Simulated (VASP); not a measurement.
# TiTc (Pm-3m) in VASP: single point with r2SCAN

Aim: the single point of TiTc with r2SCAN.

Program: VASP 6.6.1. These are calculated values, not measurements. Logs are shortened: lines on timing, memory, paths and dates and some standing lists are left out, and cuts for length are marked.

### 1 The cell of the first run

It takes space group Pm-3m (No. 221, cubic). Conventional cell: a = 3.068 Å, b = 3.068 Å, c = 3.068 Å, α = 90.00°, β = 90.00°, γ = 90.00°. Within 3.5 Å of Ti (site symmetry m-3m) lie 8 Tc at 2.66 Å and 6 Ti at 3.07 Å. Tc (site symmetry m-3m) has 8 Ti at 2.66 Å and 6 Tc at 3.07 Å within 3.5 Å.

### 2 Single point, r2SCAN (14.44 Å³/atom)

Input file POSCAR:

```
TiTc
1.0
    3.0679678205      0.0000000000      0.0000000000
    0.0000000000      3.0679678205      0.0000000000
    0.0000000000      0.0000000000      3.0679678205
Ti Tc
1 1
Direct
    0.5000000000      0.5000000000      0.5000000000
    0.0000000000      0.0000000000      0.0000000000
```

Input file INCAR.step1:

```
SYSTEM = TiTc
ALGO     = Normal         ! electronic algorithm
EDIFF    = 1E-4           ! SCF threshold, eV
ENCUT    = 520            ! plane-wave cutoff, eV
GGA      = PE             ! functional
ISMEAR   = -1             ! smearing method
LASPH    = .True.         ! aspherical terms in the spheres
LCHARG   = .False.        ! write CHGCAR
LREAL    = .False.        ! projectors in reciprocal space
LWAVE    = .True.         ! write WAVECAR
NBANDS   = 20             ! bands
NELM     = 100            ! most SCF steps
PREC     = Accurate       ! precision mode
SIGMA    = 0.08           ! smearing width, eV
```

Input file INCAR.step2:

```
SYSTEM = TiTc
ALGO     = Normal         ! electronic algorithm
EDIFF    = 1E-6           ! SCF threshold, eV
ENCUT    = 520            ! plane-wave cutoff, eV
ISIF     = 2              ! what is computed and relaxed
ISMEAR   = -1             ! smearing method
ISTART   = 1            
LASPH    = .True.         ! aspherical terms in the spheres
LCHARG   = .False.        ! write CHGCAR
LMIXTAU  = .True.       
LREAL    = .False.        ! projectors in reciprocal space
LWAVE    = .False.        ! write WAVECAR
METAGGA  = R2SCAN         ! meta-GGA
NBANDS   = 20             ! bands
NELM     = 100            ! most SCF steps
PREC     = Accurate       ! precision mode
SIGMA    = 0.08           ! smearing width, eV
```

Input file KPOINTS:

```
k-points
0
Gamma
  12 12 12
  0 0 0
```

Potentials or basis: VASP PAW PBE potentials, release 64 (Ti_sv, Tc_pv).

The run is started by

```console
$ cat potpaw_PBE.64/Ti_sv/POTCAR potpaw_PBE.64/Tc_pv/POTCAR > POTCAR
$ cp INCAR.step1 INCAR
$ mpirun -np 1 vasp_std > vasp.out
$ cp INCAR.step2 INCAR
$ mpirun -np 1 vasp_std > vasp.out
```

OUTCAR:

```text
SYSTEM = TiTc
   EDIFF = 1E-6
   ENCUT = 520
   ISIF = 2
   ISMEAR = -1
   ISTART = 1
   LASPH = .True.
   LREAL = .False.
   METAGGA = R2SCAN
   NELM = 100
   PREC = Accurate

 ion  position               nearest neighbor table
   1  0.500  0.500  0.500-   2 2.66   2 2.66   2 2.66   2 2.66   2 2.66   2 2.66   2 2.66   2 2.66

   2  0.000  0.000  0.000-   1 2.66   1 2.66   1 2.66   1 2.66   1 2.66   1 2.66   1 2.66   1 2.66

  LATTYP: Found a simple cubic cell.
 ALAT       =     3.0679678205

  Lattice vectors:

 A1 = (   3.0679678205,   0.0000000000,   0.0000000000)
 A2 = (   0.0000000000,   3.0679678205,   0.0000000000)
 A3 = (   0.0000000000,   0.0000000000,   3.0679678205)

Analysis of symmetry for initial positions (statically):
=====================================================================
 Subroutine PRICEL returns:
 Original cell was already a primitive cell.

 Routine SETGRP: Setting up the symmetry group for a
 simple cubic supercell.

 Subroutine GETGRP returns: Found 48 space group operations
 (whereof 48 operations were pure point group operations)
 out of a pool of 48 trial point group operations.

The static configuration has the point symmetry O_h .

Analysis of symmetry for dynamics (positions and initial velocities):
=====================================================================
 Subroutine PRICEL returns:
 Original cell was already a primitive cell.

 Routine SETGRP: Setting up the symmetry group for a
 simple cubic supercell.

 Subroutine GETGRP returns: Found 48 space group operations
 (whereof 48 operations were pure point group operations)
 out of a pool of 48 trial point group operations.

The dynamic configuration has the point symmetry O_h .

 Subroutine INISYM returns: Found 48 space group operations
 (whereof 48 operations are pure point group operations),
 and found     1 'primitive' translations

----------------------------------------------------------------------------------------

                                     Primitive cell

  volume of cell :      28.8770

  direct lattice vectors                    reciprocal lattice vectors
     3.067967820  0.000000000  0.000000000     0.325948660  0.000000000  0.000000000
     0.000000000  3.067967820  0.000000000     0.000000000  0.325948660  0.000000000
     0.000000000  0.000000000  3.067967820     0.000000000  0.000000000  0.325948660

  length of vectors
     3.067967820  3.067967820  3.067967820     0.325948660  0.325948660  0.325948660

  position of ions in fractional coordinates (direct lattice)
     0.500000000  0.500000000  0.500000000
     0.000000000  0.000000000  0.000000000

  ion indices of the primitive-cell ions
   primitive index   ion index
                 1           1
                 2           2

----------------------------------------------------------------------------------------

 KPOINTS: k-points

Automatic generation of k-mesh.
 Grid dimensions read from file:
 generate k-points for:   12   12   12

 Generating k-lattice:

  Cartesian coordinates                     Fractional coordinates (reciprocal lattice)
     0.027162388  0.000000000  0.000000000     0.083333333  0.000000000  0.000000000
     0.000000000  0.027162388  0.000000000     0.000000000  0.083333333  0.000000000
     0.000000000  0.000000000  0.027162388     0.000000000  0.000000000  0.083333333

  Length of vectors
     0.027162388  0.027162388  0.027162388

  Shift w.r.t. Gamma in fractional coordinates (k-lattice)
     0.000000000  0.000000000  0.000000000

 Subroutine IBZKPT returns following result:
 ===========================================

 Found     84 irreducible k-points:

 Following reciprocal coordinates:
            Coordinates               Weight
  0.000000  0.000000  0.000000      1.000000
  0.083333  0.000000  0.000000      6.000000
  0.166667  0.000000  0.000000      6.000000
  0.250000  0.000000  0.000000      6.000000
  0.333333  0.000000  0.000000      6.000000
  0.416667  0.000000  0.000000      6.000000
[... 16 lines left out ...]
  0.333333  0.333333  0.000000     12.000000
  0.416667  0.333333  0.000000     24.000000
 [... further k-points ...]
   k-points           NKPTS =     84   k-points in BZ     NKDIM =     84   number of bands    NBANDS=     20
   number of dos      NEDOS =    301   number of ions     NIONS =      2
   total plane-waves  NPLWV =  13824
   dimension x,y,z NGX =    24 NGY =   24 NGZ =   24
   dimension x,y,z NGXF=    48 NGYF=   48 NGZF=   48
   ions per type =               1   1
   NGX,Y,Z   is equivalent  to a cutoff of  13.01, 13.01, 13.01 a.u.
   NGXF,Y,Z  is equivalent  to a cutoff of  26.01, 26.01, 26.01 a.u.
 SYSTEM =  TiTc
   PREC   = accura    normal or accurate (medium, high low for compatibility)
   ISTART =      1    job   : 0-new  1-cont  2-samecut
   ICHARG =      0    charge: 1-file 2-atom 10-const
   ISPIN  =      1    spin polarized calculation?
   LNONCOLLINEAR =      F non collinear calculations
   LSORBIT =      F    spin-orbit coupling
   LASPH  =      T    aspherical Exc in radial PAW
   ENCUT  =  520.0 eV  38.22 Ry    6.18 a.u.   5.70  5.70  5.70*2*pi/ulx,y,z
   NELM   =    100;   NELMIN=  2; NELMDL=  0     # of ELM steps
   EDIFF  = 0.1E-05   stopping-criterion for ELM
   LREAL  =      F    real-space projection
   EDIFFG = 0.1E-04   stopping-criterion for IOM
   NSW    =      0    number of steps for IOM
   IBRION =     -1    ionic relax: 0-MD 1-quasi-New 2-CG
   NFREE  =      0    steps in history (QN), initial steepest desc. (CG)
   ISIF   =      2    stress and relaxation
   ISYM   =      2    0-nonsym 1-usesym 2-fastsym
   POTIM  = 0.5000    time-step for ionic-motion
   TEBEG  =    0.0;   TEEND  =   0.0 temperature during run
   PSTRESS=    0.0 pullay stress
   NELECT =      25.0000    total number of electrons
   NUPDOWN=      -1.0000    fix difference up-down
   EMIN   =  10.00;   EMAX   =-10.00  energy-range for DOS
   EFERMI =   0.00;   METHOD = LEGACY
   ISMEAR =    -1;   SIGMA  =   0.08  broadening in eV -4-tet -1-fermi 0-gaus
   EFERMI_NEDOS =   21; number of points for ismear=-14 and -15
   IALGO  =     38    algorithm
   IMIX   =      4    mixing-type and parameters
     AMIX     =   0.40;   BMIX     =  1.00
     AMIX_MAG =   1.60;   BMIX_MAG =  1.00
  volume/ion in A,a.u.               =      14.44        97.44
  Fermi-wavevector in a.u.,A,eV,Ry     =   1.560285  2.948512 33.123253  2.434490
  Thomas-Fermi vector in A             =   2.663520
   LORBIT       =      0    0 simple, 1 ext, 2 COOP (PROOUT), +10 PAW based schemes
   METAGGA = R2SCAN    functional components
   LHFCALC =     F    Hartree Fock is set to
   AEXX    =    0.0000 exact exchange contribution
   IVDW    =     0    specifies the selected vdW correction
   LEPSILON=     F    determine dielectric tensor
   LRPA    =     F    only Hartree local field effects (RPA)
 non-spin polarized calculation
  energy-cutoff  :      520.00
  volume of cell :       28.88
 maximum number of plane-waves:       804
 NGX is ok and might be reduce to    24
   NGX = 11   NGY = 11   NGZ = 11

 number of electron      25.0000011 magnetization

 Free energy of the ion-electron system (eV)
  ---------------------------------------------------
  ext. energy  EPLUGINS =         0.00000000
  ---------------------------------------------------
  free energy    TOTEN  =       -39.99020527 eV

  energy without entropy =      -39.95802787  energy(sigma->0) =      -39.97411657

 E-fermi :  11.0183     XC(G=0): -14.2310

 val. band max:       11.0048842639   @ k =   0.5000   0.0833   0.0833
 cond. band min:      11.0475957366   @ k =   0.3333   0.1667   0.0000
 fundamental gap:      0.0427114727
 Fermi energy:        11.0182951069

 k-point     1 :       0.0000    0.0000    0.0000
  band No.  band energies     occupation
      1     -47.5099      2.00000
      2     -28.2655      2.00000
      3     -28.2655      2.00000
      4     -28.2655      2.00000
      5     -22.5919      2.00000
      6     -22.5919      2.00000
[... 12 lines left out ...]
     19      21.6225      0.00000
     20      21.6225      0.00000

 k-point     2 :       0.0833    0.0000    0.0000
  band No.  band energies     occupation
      1     -47.5086      2.00000
      2     -28.2804      2.00000
      3     -28.2624      2.00000
      4     -28.2624      2.00000
      5     -22.6118      2.00000
      6     -22.5936      2.00000
[... 12 lines left out ...]
     19      21.1228      0.00000
     20      22.1104      0.00000

 k-point     3 :       0.1667    0.0000    0.0000
  band No.  band energies     occupation
      1     -47.5052      2.00000
      2     -28.3208      2.00000
      3     -28.2538      2.00000
      4     -28.2538      2.00000
      5     -22.6660      2.00000
      6     -22.5982      2.00000
[... 12 lines left out ...]
     19      19.9182      0.00000
     20      23.3342      0.00000

 k-point     4 :       0.2500    0.0000    0.0000
  band No.  band energies     occupation
      1     -47.5004      2.00000
      2     -28.3754      2.00000
      3     -28.2420      2.00000
      4     -28.2420      2.00000
      5     -22.7392      2.00000
      6     -22.6045      2.00000
[... 12 lines left out ...]
     19      18.4806      0.00000
     20      24.9448      0.00000

 k-point     5 :       0.3333    0.0000    0.0000
  band No.  band energies     occupation
      1     -47.4957      2.00000
      2     -28.4297      2.00000
      3     -28.2303      2.00000
      4     -28.2303      2.00000
      5     -22.8117      2.00000
      6     -22.6109      2.00000
[... 12 lines left out ...]
     19      17.1473      0.00000
     20      26.7180      0.00000

 k-point     6 :       0.4167    0.0000    0.0000
  band No.  band energies     occupation
      1     -47.4922      2.00000
      2     -28.4691      2.00000
      3     -28.2216      2.00000
      4     -28.2216      2.00000
      5     -22.8644      2.00000
      6     -22.6156      2.00000
[... 12 lines left out ...]
     19      16.1934      0.00000
     20      28.2133      0.00000

 k-point     7 :       0.5000    0.0000    0.0000
  band No.  band energies     occupation
      1     -47.4909      2.00000
      2     -28.4835      2.00000
      3     -28.2185      2.00000
      4     -28.2185      2.00000
      5     -22.8835      2.00000
      6     -22.6173      2.00000
[... 12 lines left out ...]
     19      15.8518      0.00000
     20      28.1733      0.00000
[... 277 lines left out ...]
 k-point    20 :       0.3333    0.2500    0.0000
  band No.  band energies     occupation
      1     -47.4832      2.00000
      2     -28.4429      2.00000
      3     -28.3689      2.00000
      4     -28.2150      2.00000
      5     -22.7791      2.00000
      6     -22.6905      2.00000
[... 12 lines left out ...]
     19      18.0710      0.00000
     20      23.0938      0.00000

 k-point    21 :       0.4167    0.2500    0.0000
  band No.  band energies     occupation
      1     -47.4790      2.00000
      2     -28.4864      2.00000
      3     -28.3721      2.00000
      4     -28.2084      2.00000
      5     -22.8090      2.00000
      6     -22.6909      2.00000
[... 12 lines left out ...]
     19      16.6785      0.00000
     20      24.0003      0.00000

 k-point    22 :       0.5000    0.2500    0.0000
  band No.  band energies     occupation
      1     -47.4775      2.00000
      2     -28.5026      2.00000
      3     -28.3729      2.00000
      4     -28.2059      2.00000
      5     -22.8206      2.00000
      6     -22.6903      2.00000
[... 12 lines left out ...]
     19      15.8402      0.00000
     20      24.6195      0.00000

 k-point    23 :       0.3333    0.3333    0.0000
  band No.  band energies     occupation
      1     -47.4770      2.00000
      2     -28.4582      2.00000
      3     -28.4283      2.00000
      4     -28.2073      2.00000
      5     -22.7721      2.00000
      6     -22.7209      2.00000
[... 12 lines left out ...]
     19      17.5842      0.00000
     20      22.7291      0.00000

 k-point    24 :       0.4167    0.3333    0.0000
  band No.  band energies     occupation
      1     -47.4725      2.00000
      2     -28.4955      2.00000
      3     -28.4454      2.00000
      4     -28.2018      2.00000
      5     -22.7829      2.00000
      6     -22.7272      2.00000
[... 12 lines left out ...]
     19      16.4927      0.00000
     20      23.0611      0.00000

 [... further k-points ...]
[... 5 lines left out ...]
  --------------------------------------------------------------------------------------
  -------------------------------------------------------------------------------------
  Total        1.0468394      1.0468394      1.0468394     -0.0000000      0.0000000      0.0000000
  in kB       58.0815535     58.0815535     58.0815535     -0.0000000      0.0000000      0.0000000
  external PRESSURE =      58.0815535 kB  Pullay stress =       0.0000000 kB

 VOLUME and BASIS-vectors are now :
 -----------------------------------------------------------------------------
  energy-cutoff  :      520.00
  volume of cell :       28.88
      direct lattice vectors                 reciprocal lattice vectors
     3.067967820  0.000000000  0.000000000     0.325948660  0.000000000  0.000000000
     0.000000000  3.067967820  0.000000000     0.000000000  0.325948660  0.000000000
     0.000000000  0.000000000  3.067967820     0.000000000  0.000000000  0.325948660

 POSITION                                       TOTAL-FORCE (eV/Angst)
 -----------------------------------------------------------------------------------
      1.53398      1.53398      1.53398         0.000000      0.000000      0.000000
      0.00000      0.00000      0.00000         0.000000      0.000000      0.000000
 -----------------------------------------------------------------------------------
    total drift:                                0.000000      0.000000     -0.000000

  FREE ENERGIE OF THE ION-ELECTRON SYSTEM (eV)
  ---------------------------------------------------
  free  energy   TOTEN  =       -39.9902052706 eV

  energy  without entropy=      -39.9580278724  energy(sigma->0) =      -39.97411657
```

Run time: 98 s. Hardware: 1 thread of Intel Xeon Platinum 8259CL at 2.50GHz (Skylake/Cascade Lake), shared host; peak memory 0.18 GiB.

Results:

```
Free energy            : -39.9902 eV
Pressure               : 5.8 GPa
Band gap on the k mesh : zero (an odd number of electrons leaves a band half filled)
```

Levels at points of the mesh, in eV from the Fermi level:
| k point | band 11 | band 12 | band 13 | band 14 | band 15 | band 16 |
| --- | --- | --- | --- | --- | --- | --- |
| (0.00, 0.00, 0.00) | -0.25 | -0.25 | -0.25 | 2.95 | 2.95 | 4.64 |
| (0.50, 0.00, 0.00) | -0.51 | -0.51 | -0.13 | 1.03 | 1.56 | 1.56 |
| (0.50, 0.50, 0.00) | -2.18 | 2.07 | 2.07 | 2.50 | 2.53 | 3.20 |
| (0.50, 0.50, 0.50) | -0.61 | -0.61 | -0.61 | 2.62 | 2.62 | 4.11 |

Caveat: the cell differs from its parent crystal (volume scaled by 0.96); the PAW data sets were made with another functional, which shifts forces and pressure a little.
